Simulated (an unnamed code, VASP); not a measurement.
# NiSO in two plane-wave programs

Aim: how closely do two programs agree when they are given the same cell, functional and k mesh? Of the first pair: The structure shown is the start of the unnamed-code relaxation below; VASP solves that cell, so the two are compared at the walk's first step.

Method: plane waves, with VASP 6.6.1 beside it; PBE, in the unnamed code.

### 1. Starting point

The cell holds 3 atoms: 1 Ni, 1 S and 1 O. Cell: a = 3.189 Å, b = 3.189 Å, c = 28.126 Å, α = 90.0°, β = 90.0°, γ = 60.0°. As first built, before any earlier steps moved the atoms or strained the cell (in the runner's words): the O of the upper face replaced by S in a single layer of NiO2. Vacuum lies along c. The height across the vacuum is the one that the program set for its solve, not the one typed.

### 2. The unnamed code: relaxation, PBE

The unnamed code runs on its default PAW (the set named soft_2) files.

The two programs are compared at the cell with which this relaxation starts, whose forces are those of its first step.

File input.yaml:

```yaml
crystal:
  lattice:
    - [3.1887478267, -5.8e-09, 0.0]
    - [1.5943739184, 2.7615366213, 0.0]
    - [0.0, 0.0, 17.90212731]
  atoms:
    - { symbol: Ni, position: [0.3333333333, 0.3333333333, 0.5], spin: 1.0 }
    - { symbol: S, position: [0.0, 0.0, 0.56040977] }
    - { symbol: O, position: [0.6666666667, 0.6666666667, 0.43959023] }
  periodic: [true, true, false]
magnetization:
  spin_polarized: true
kpoints:
  mp_grid: { grid: [8, 8, 1] }
scf:
  occupations: { method: fermi_dirac, width: 0.05 }
hamiltonian:
  xc: pbe
output:
  forces: true
  stress: true
relax:
  f_tol: 0.02
  max_steps: 50
  cell: {}
```

Run with:

```console
dft run input.yaml --threads 1 --pin off --max-ram 4096MiB --backend cpu --events-out ev --progress --plain --runs-dir out
```

Numbers of over 12 decimals in the logs are rounded to 6 here.

Log:

```text
Warning: crystal.periodic: the lattice vector that does not repeat stood 0.000° off the slab's normal, 17.902 Å along it as the deck builds it. The run solves the slab on a vector along the normal, 28.126 Å long, with every atom where it was (on the deck's vector they left 15.74 Å outside them, and the widest stretch free of ions among them is 1.08 Å). A fractional position that the run reports is one of the run's ce [...]
crystal.periodic: the lattice vector that does not repeat stood 0.000° off the slab's normal, 17.902 Å along it as the deck builds it. The run solves the slab on a vector along the normal, 28.126 Å long, with every atom where it was (on the deck's vector they left 15.74 Å outside them, and the widest stretch free of ions among them is 1.08 Å). A fractional position that the run reports is one of the run's cell, which [...]
Engine: dft, aarch64-unknown-linux-gnu
Pseudopotentials: kind: paw
Pseudopotential: Ni, paw, valence charge 18, recommended cutoff 420 eV (normal), Ni.paw
Pseudopotential: S, paw, valence charge 6, recommended cutoff 420 eV (normal), S.paw
Pseudopotential: O, paw, valence charge 6, recommended cutoff 420 eV (normal), O.paw
Functional definition: PBE
  parameter kappa = 0.804
  parameter beta = 0.066725
  exchange = pbe_x(kappa = kappa, mu = beta*pi^2/3)
  correlation = pbe_c(beta = beta)
Crystal: 3 atoms, lattice volume = 247.672 Å³
Basis set: ecut = 420 eV, 4893 PW (Γ), exchange–correlation on 48×48×384 points (8 copies of the dense FFT grid, shifted against one another)
Bands: 20, of which v1, the nominal top of the filled ones, is band 15 counted from 1 (14 counted from 0)
Symmetry: 6 space group operations
Space group: P3m1 (ITA 156), of the structure as read, at distance tolerance 6.3e-5 Å
Magnetic group: BNS 156.49 (UNI 1279), of the structure as read, at distance tolerance 6.3e-5 Å
k-points: 10 of 64 (time reversal used)
Non-local potential: Ni, projectors of the file, l = 0: 3, l = 1: 2, l = 2: 3, l = 3: 1
Non-local potential: S, projectors of the file, l = 0: 2, l = 1: 2, l = 2: 2
Non-local potential: O, projectors of the file, l = 0: 2, l = 1: 2, l = 2: 1
PAW form: soft (Blöchl's): semilocal exchange-correlation on the pseudo side does not see the compensation charge
PAW one-centre angular grid: Ni, 590 points (default); XC on 64 Gauss nodes
PAW one-centre angular grid: S, 110 points (default); XC on 64 Gauss nodes
PAW one-centre angular grid: O, 110 points (default); XC on 64 Gauss nodes
Initial density: superposition of atomic densities (neutral atoms: chi_scale 0, normalization atom)
Starting moments: Σ|m| = 1 μB on 1 of 3 sites
Initial wavefunctions: pseudopotential atomic-orbital guess
Functional: x = pbe(κ = 0.804, μ = 0.219515), c = pbe(β = 0.066725)
[...]
SCF iter   2: F=—  HF=-7307.692082 eV  |F-HF|=—  |Δ(HF+E_count)|=   1.64e-4  Δρ=2.32e-4 (↑2.30e-4 ↓2.32e-4)  dr2=1.50e-3  dr2_m=3.09e-7  M=0.000 μB ∫|m|=0.000 μB  β_m=0.21  ethr=1.22e-7  ⟨swp⟩=3.3  Hψ=928  notcnv=0  recentre
SCF iter   3: F=—  HF=-7307.691981 eV  |F-HF|=—  |Δ(HF+E_count)|=   1.01e-4  Δρ=4.40e-5 (↑4.15e-5 ↓4.40e-5)  dr2=1.92e-5  dr2_m=1.20e-6  M=0.000 μB ∫|m|=0.000 μB  β_m=0.20  ethr=1.22e-7  ⟨swp⟩=3.4  Hψ=804  notcnv=0
SCF iter   4: F=—  HF=-7307.691981 eV  |F-HF|=—  |Δ(HF+E_count)|=   2.13e-7  Δρ=2.80e-5 (↑2.31e-5 ↓2.80e-5)  dr2=8.50e-7  dr2_m=5.49e-7  M=0.000 μB ∫|m|=0.000 μB  β_m=0.33  ethr=6.39e-8  ⟨swp⟩=1.4  Hψ=476  notcnv=0
SCF iter   5: F=—  HF=-7307.691983 eV  |F-HF|=—  |Δ(HF+E_count)|=   2.16e-6  Δρ=7.63e-6 (↑5.00e-6 ↓7.63e-6)  dr2=3.94e-7  dr2_m=1.88e-8  M=-0.000 μB ∫|m|=0.000 μB  β_m=0.58  ethr=2.83e-9  ⟨swp⟩=2.9  Hψ=821  notcnv=0
SCF iter   6: F=—  HF=-7307.691983 eV  |F-HF|=—  |Δ(HF+E_count)|=   6.35e-7  Δρ=6.45e-6 (↑5.02e-6 ↓6.45e-6)  dr2=3.75e-7  dr2_m=3.22e-9  M=-0.000 μB ∫|m|=0.000 μB  β_m=0.52  ethr=1.31e-9  ⟨swp⟩=2.9  Hψ=732  notcnv=0
SCF iter   7: F=—  HF=-7307.691984 eV  |F-HF|=—  |Δ(HF+E_count)|=   1.36e-7  Δρ=2.32e-6 (↑1.96e-6 ↓2.32e-6)  dr2=4.20e-8  dr2_m=3.55e-10  M=-0.000 μB ∫|m|=0.000 μB  β_m=0.76  ethr=1.25e-9  ⟨swp⟩=3.1  Hψ=708  notcnv=0
SCF iter   8: F=—  HF=-7307.691984 eV  |F-HF|=—  |Δ(HF+E_count)|=   8.76e-8  Δρ=1.16e-6 (↑9.46e-7 ↓1.16e-6)  dr2=8.27e-9  dr2_m=3.98e-11  M=-0.000 μB ∫|m|=0.000 μB  β_m=0.68  ethr=1.40e-10  ⟨swp⟩=3.1  Hψ=812  notcnv=0
SCF iter   9: F=—  HF=-7307.691984 eV  |F-HF|=—  |Δ(HF+E_count)|=   8.86e-9  Δρ=3.40e-7 (↑1.73e-7 ↓3.40e-7)  dr2=5.72e-10  dr2_m=2.60e-11  M=-0.000 μB ∫|m|=0.000 μB  β_m=0.67  ethr=2.76e-11  ⟨swp⟩=3.4  Hψ=847  notcnv=0
SCF iter  10: F=-7307.691984 eV  HF=-7307.691984 eV  |F-HF|=6.00e-11  |Δ(HF+E_count)|=   1.03e-9  Δρ=1.26e-7 (↑5.73e-8 ↓1.26e-7)  dr2=4.67e-11  dr2_m=5.78e-12  M=-0.000 μB ∫|m|=0.000 μB  ethr=1.91e-12  ⟨swp⟩=2.4  Hψ=1613  notcnv=0
the starting moments were not kept: the SCF closed with an absolute magnetisation of 3.3e-6 μB, where they sum to 1 μB in size (1 site). That is at most 0.1 of that sum. Measured as dr2_m measures the in/out step, that magnetisation stands 7.0e-12 eV from none, at or under the dr2_threshold of 1.2e-8 eV: it is no larger than a step whose dr2_m would equal this threshold.
SCF 7 converged in 10 iterations: F = -7307.691984 eV  dr2 = 4.67e-11
relax step   7: F+E_penalty+E_count = -7307.69198367 eV  Δ(F+E_penalty+E_count) = -1.530e-4 eV  max|allowed force component| = 2.139e-3 eV/Å  Δτ_max = 0.0012 Å  P = -0.005 N/m  Ω = 232.538 Å³  energy of the carried Pulay correction = +1.232e-4 eV  fix = [c, alpha, beta]  reactions: c -0.000 N/m  (10 SCF iters, dr2 threshold 1.25e-8 eV, accepted)
iter 1 solved again at ethr=7.04e-7 eV; its pass at ethr=3.10e-3 eV (dr2=2.11e-4 eV) is discarded
[...]
eigensolver tolerance schedule: the retry pair's looser diagonalisation over-reported the residual by 12052.70 of it (diagonalisation noise at an unbounded share of the residual, at the tolerance the schedule requests for it); recorded, not acted on — ethr = c·dr2/N_el stays at c = 1.0e-1
preconditioner: auto → none  [insulator: Δε(μ)=0.489 eV  Ē_g=10.274 eV  σ=0.050 eV  W_gap=0.98  n_scr=16 (ndim 8)  ℏωp=11.4 eV  f_vac=0.805  D(μ)=0.07/eV (n_scr^D=2)  ε∞_Penn≈2.2]
SCF iter   2: F=—  HF=-7307.691823 eV  |F-HF|=—  |Δ(HF+E_count)|=   6.29e-5  Δρ=3.34e-6 (↑3.34e-6 ↓3.31e-6)  dr2=2.89e-7  dr2_m=2.45e-12  M=-0.000 μB ∫|m|=0.000 μB  β_m=0.30  ethr=5.84e-11  ⟨swp⟩=5.5  Hψ=1471  notcnv=0
SCF iter   3: F=—  HF=-7307.691823 eV  |F-HF|=—  |Δ(HF+E_count)|=   1.22e-8  Δρ=2.41e-6 (↑2.37e-6 ↓2.41e-6)  dr2=1.37e-7  dr2_m=3.45e-12  M=-0.000 μB ∫|m|=0.000 μB  β_m=0.21  ethr=5.84e-11  ⟨swp⟩=2.4  Hψ=672  notcnv=0
SCF iter   4: F=—  HF=-7307.691823 eV  |F-HF|=—  |Δ(HF+E_count)|=   5.83e-9  Δρ=1.13e-6 (↑1.11e-6 ↓1.13e-6)  dr2=1.72e-8  dr2_m=2.63e-12  M=-0.000 μB ∫|m|=0.000 μB  β_m=0.33  ethr=5.84e-11  ⟨swp⟩=2.2  Hψ=559  notcnv=0
SCF iter   5: F=—  HF=-7307.691823 eV  |F-HF|=—  |Δ(HF+E_count)|=   1.15e-9  Δρ=3.80e-7 (↑3.53e-7 ↓3.80e-7)  dr2=1.13e-9  dr2_m=8.28e-13  M=-0.000 μB ∫|m|=0.000 μB  β_m=0.28  ethr=5.73e-11  ⟨swp⟩=1.4  Hψ=439  notcnv=0
SCF iter   6: F=—  HF=-7307.691823 eV  |F-HF|=—  |Δ(HF+E_count)|=  5.49e-10  Δρ=1.45e-7 (↑1.42e-7 ↓1.45e-7)  dr2=1.21e-10  dr2_m=6.06e-13  M=-0.000 μB ∫|m|=0.000 μB  β_m=0.59  ethr=3.77e-12  ⟨swp⟩=3.2  Hψ=846  notcnv=0
SCF iter   7: F=—  HF=-7307.691823 eV  |F-HF|=—  |Δ(HF+E_count)|=  5.16e-10  Δρ=1.96e-7 (↑1.79e-7 ↓1.96e-7)  dr2=2.76e-10  dr2_m=2.46e-13  M=-0.000 μB ∫|m|=0.000 μB  β_m=0.55  ethr=1.00e-12  ⟨swp⟩=2.2  Hψ=654  notcnv=0
SCF iter   8: F=—  HF=-7307.691823 eV  |F-HF|=—  |Δ(HF+E_count)|=  3.29e-10  Δρ=1.35e-7 (↑1.25e-7 ↓1.35e-7)  dr2=1.64e-10  dr2_m=8.97e-14  M=-0.000 μB ∫|m|=0.000 μB  β_m=0.50  ethr=1.00e-12  ⟨swp⟩=3.1  Hψ=732  notcnv=0
SCF iter   9: F=—  HF=-7307.691823 eV  |F-HF|=—  |Δ(HF+E_count)|=  5.09e-11  Δρ=8.92e-8 (↑7.99e-8 ↓8.92e-8)  dr2=5.76e-11  dr2_m=6.13e-14  M=-0.000 μB ∫|m|=0.000 μB  β_m=0.75  ethr=1.00e-12  ⟨swp⟩=1.2  Hψ=421  notcnv=0
SCF iter  10: F=—  HF=-7307.691823 eV  |F-HF|=—  |Δ(HF+E_count)|=  1.64e-11  Δρ=5.57e-8 (↑5.31e-8 ↓5.57e-8)  dr2=1.80e-11  dr2_m=1.20e-14  M=-0.000 μB ∫|m|=0.000 μB  β_m=0.88  ethr=1.00e-12  ⟨swp⟩=2.9  Hψ=690  notcnv=0
SCF iter  11: F=-7307.691823 eV  HF=-7307.691823 eV  |F-HF|=3.18e-11  |Δ(HF+E_count)|=  4.00e-11  Δρ=3.38e-8 (↑3.38e-8 ↓3.37e-8)  dr2=1.11e-11  dr2_m=8.12e-16  M=-0.000 μB ∫|m|=0.000 μB  ethr=1.00e-12  ⟨swp⟩=7.0  Hψ=2246  notcnv=0
the starting moments were not kept: the SCF closed with an absolute magnetisation of 5.7e-8 μB, where they sum to 1 μB in size (1 site). That is at most 0.1 of that sum. Measured as dr2_m measures the in/out step, that magnetisation stands 1.4e-15 eV from none, at or under the dr2_threshold of 2.0e-11 eV: it is no larger than a step whose dr2_m would equal this threshold.
SCF 8 converged in 11 iterations: F = -7307.691823 eV  dr2 = 1.11e-11
relax step   8: F+E_penalty+E_count = -7307.69182262 eV  Δ(F+E_penalty+E_count) = +1.611e-4 eV  max|allowed force component| = 2.136e-3 eV/Å  Δτ_max = 0.0000 Å  P = -0.007 N/m  Ω = 232.538 Å³  fix = [c, alpha, beta]  reactions: c -0.000 N/m  stress off target by 6.89e-3 N/m on what of the cell is left free  SCF on the basis re-selected at this cell (its energy is not comparable with the rows above)  (11 SCF iters)
basis re-selected at this cell: Δ(F+E_penalty+E_count) = +1.611e-4 eV, ΔP = -0.002 N/m vs the last step (what re-selecting the basis moved, of the pressure what is left beyond the Pulay correction that the steps carried, after the strain that the cell walked since its last selection, with what the two solves' SCF thresholds leave and, on support functions, any second-order correction that the steps lacked; it is no m [...]
SCF converged after 11 iterations
Magnetization: -0.0000 μB (15.0000 up, 15.0000 down)
Absolute magnetization: 0.0000 μB (∫|ρ↑−ρ↓|, with the PAW one-centre terms)
Spin contamination: 0.0000 ħ² per cell (⟨S²⟩ above its minimum at these occupations)
Per-site moments (μB) at R_I (Å): [(9.154343142316415e-9, 0.823383), (6.957519856022755e-9, 0.895496), (-2.335415082184408e-8, 0.823383)]
Free energy (F): -7307.691823 eV
Harris-Foulkes:  -7307.691823 eV  (|F-HF|=3.18e-11)
Internal energy: -7307.690789 eV  (E = F + TS)
E sigma→0 (E₀):  -7307.691306 eV
Entropy (-TS):   -0.001034 eV (-0.345 meV/atom)
Fermi energy:    -6.518950 eV
--- Per-component energies (eV) ---
  E_band       = -906.580536
  E_kinetic    = 558.014555
  E_local      = -64840.260704  (includes V_loc(G=0)·N_el)
  E_nonlocal   = 706.580771
  E_hartree    = 31756.023362
  E_xc         = -254.488813
  E_vxc        = -289.316970  (∫ρ·V_xc dr)
  E_paw        = -2381.207224  (= ΣΔE_a)
  E_vpaw       = -553.647552  (= ΣTr[D̂ρ^β])
  E_aug_tail   = 0.002917  (compensation charges beyond the density's cutoff)
  E_ewald      = 27147.644347
  E_smearing   = -0.001034  (= −TS)
  E_closure    = 0.000000  (closes the sum)
  Σ components = -7307.691823   (vs F -7307.691823, Δ=0.00e0)
--- Forces (eV/Å), atoms counted from 1 ---
  atom   1  Ni     0.00000000     0.00000000     0.00211290
  atom   2  S      0.00000000     0.00000000    -0.00213642
  atom   3  O      0.00000000     0.00000000     0.00002263
  max |Σ_I F_I| component: 8.92e-7 eV/Å
--- 2D stress c σ (N/m, compression-positive) ---
       -0.006888       0.000000      -0.000000
       -0.000000      -0.006888       0.000000
       -0.000000       0.000000      -0.000000
  P = ½ c Tr σ = -0.0069 N/m
--- Relaxed structure (6 steps of the walk, 6 accepted, 2 SCFs on fresh bases) ---
  F+E_penalty+E_count = -7307.69182262 eV   max|allowed force component| = 2.136e-3 eV/Å   (the final SCF, on the basis selected at the relaxed cell)
  cell:  # Å, volume = 232.5375 Å³
    - [3.089786, -5.635132637832447e-9, 0]
    - [1.544893, 2.675833, 0]
    - [0, 0, 28.125854]
  atoms:
    - { symbol: Ni, position: [0.333333, 0.333333, 0.314202] }
    - { symbol: S, position: [1.0461171538733771e-18, -2.80306246094199e-19, 0.358189] }
    - { symbol: O, position: [0.666667, 0.666667, 0.282360] }
```

Wall time 98 s (1 thread of Arm Neoverse V1, shared host); peak memory 0.48 GiB.

In the SCF lines HF is the Harris–Foulkes energy and dr2 the Hartree energy of the density residual, in eV; the loop may stop once dr2 is under the threshold and the program's other checks hold. Hψ counts applications of the Hamiltonian.

[end of part 1 of 2]

[Lines on the potential files, build, host, timing and source positions are cut from VASP's logs without a mark.]

[Logs are printed without paths, hosts, clocks, repeated set-up lines and the standing remarks that a program may print on its own settings, such as how far it seeks lower states.]

[Hosts, paths, dates, database ids (printed as entryN), source tags and the programs' standing remarks are cut or masked in the printed files.]

[VASP runs that did not converge can be left out without a line of their own.]
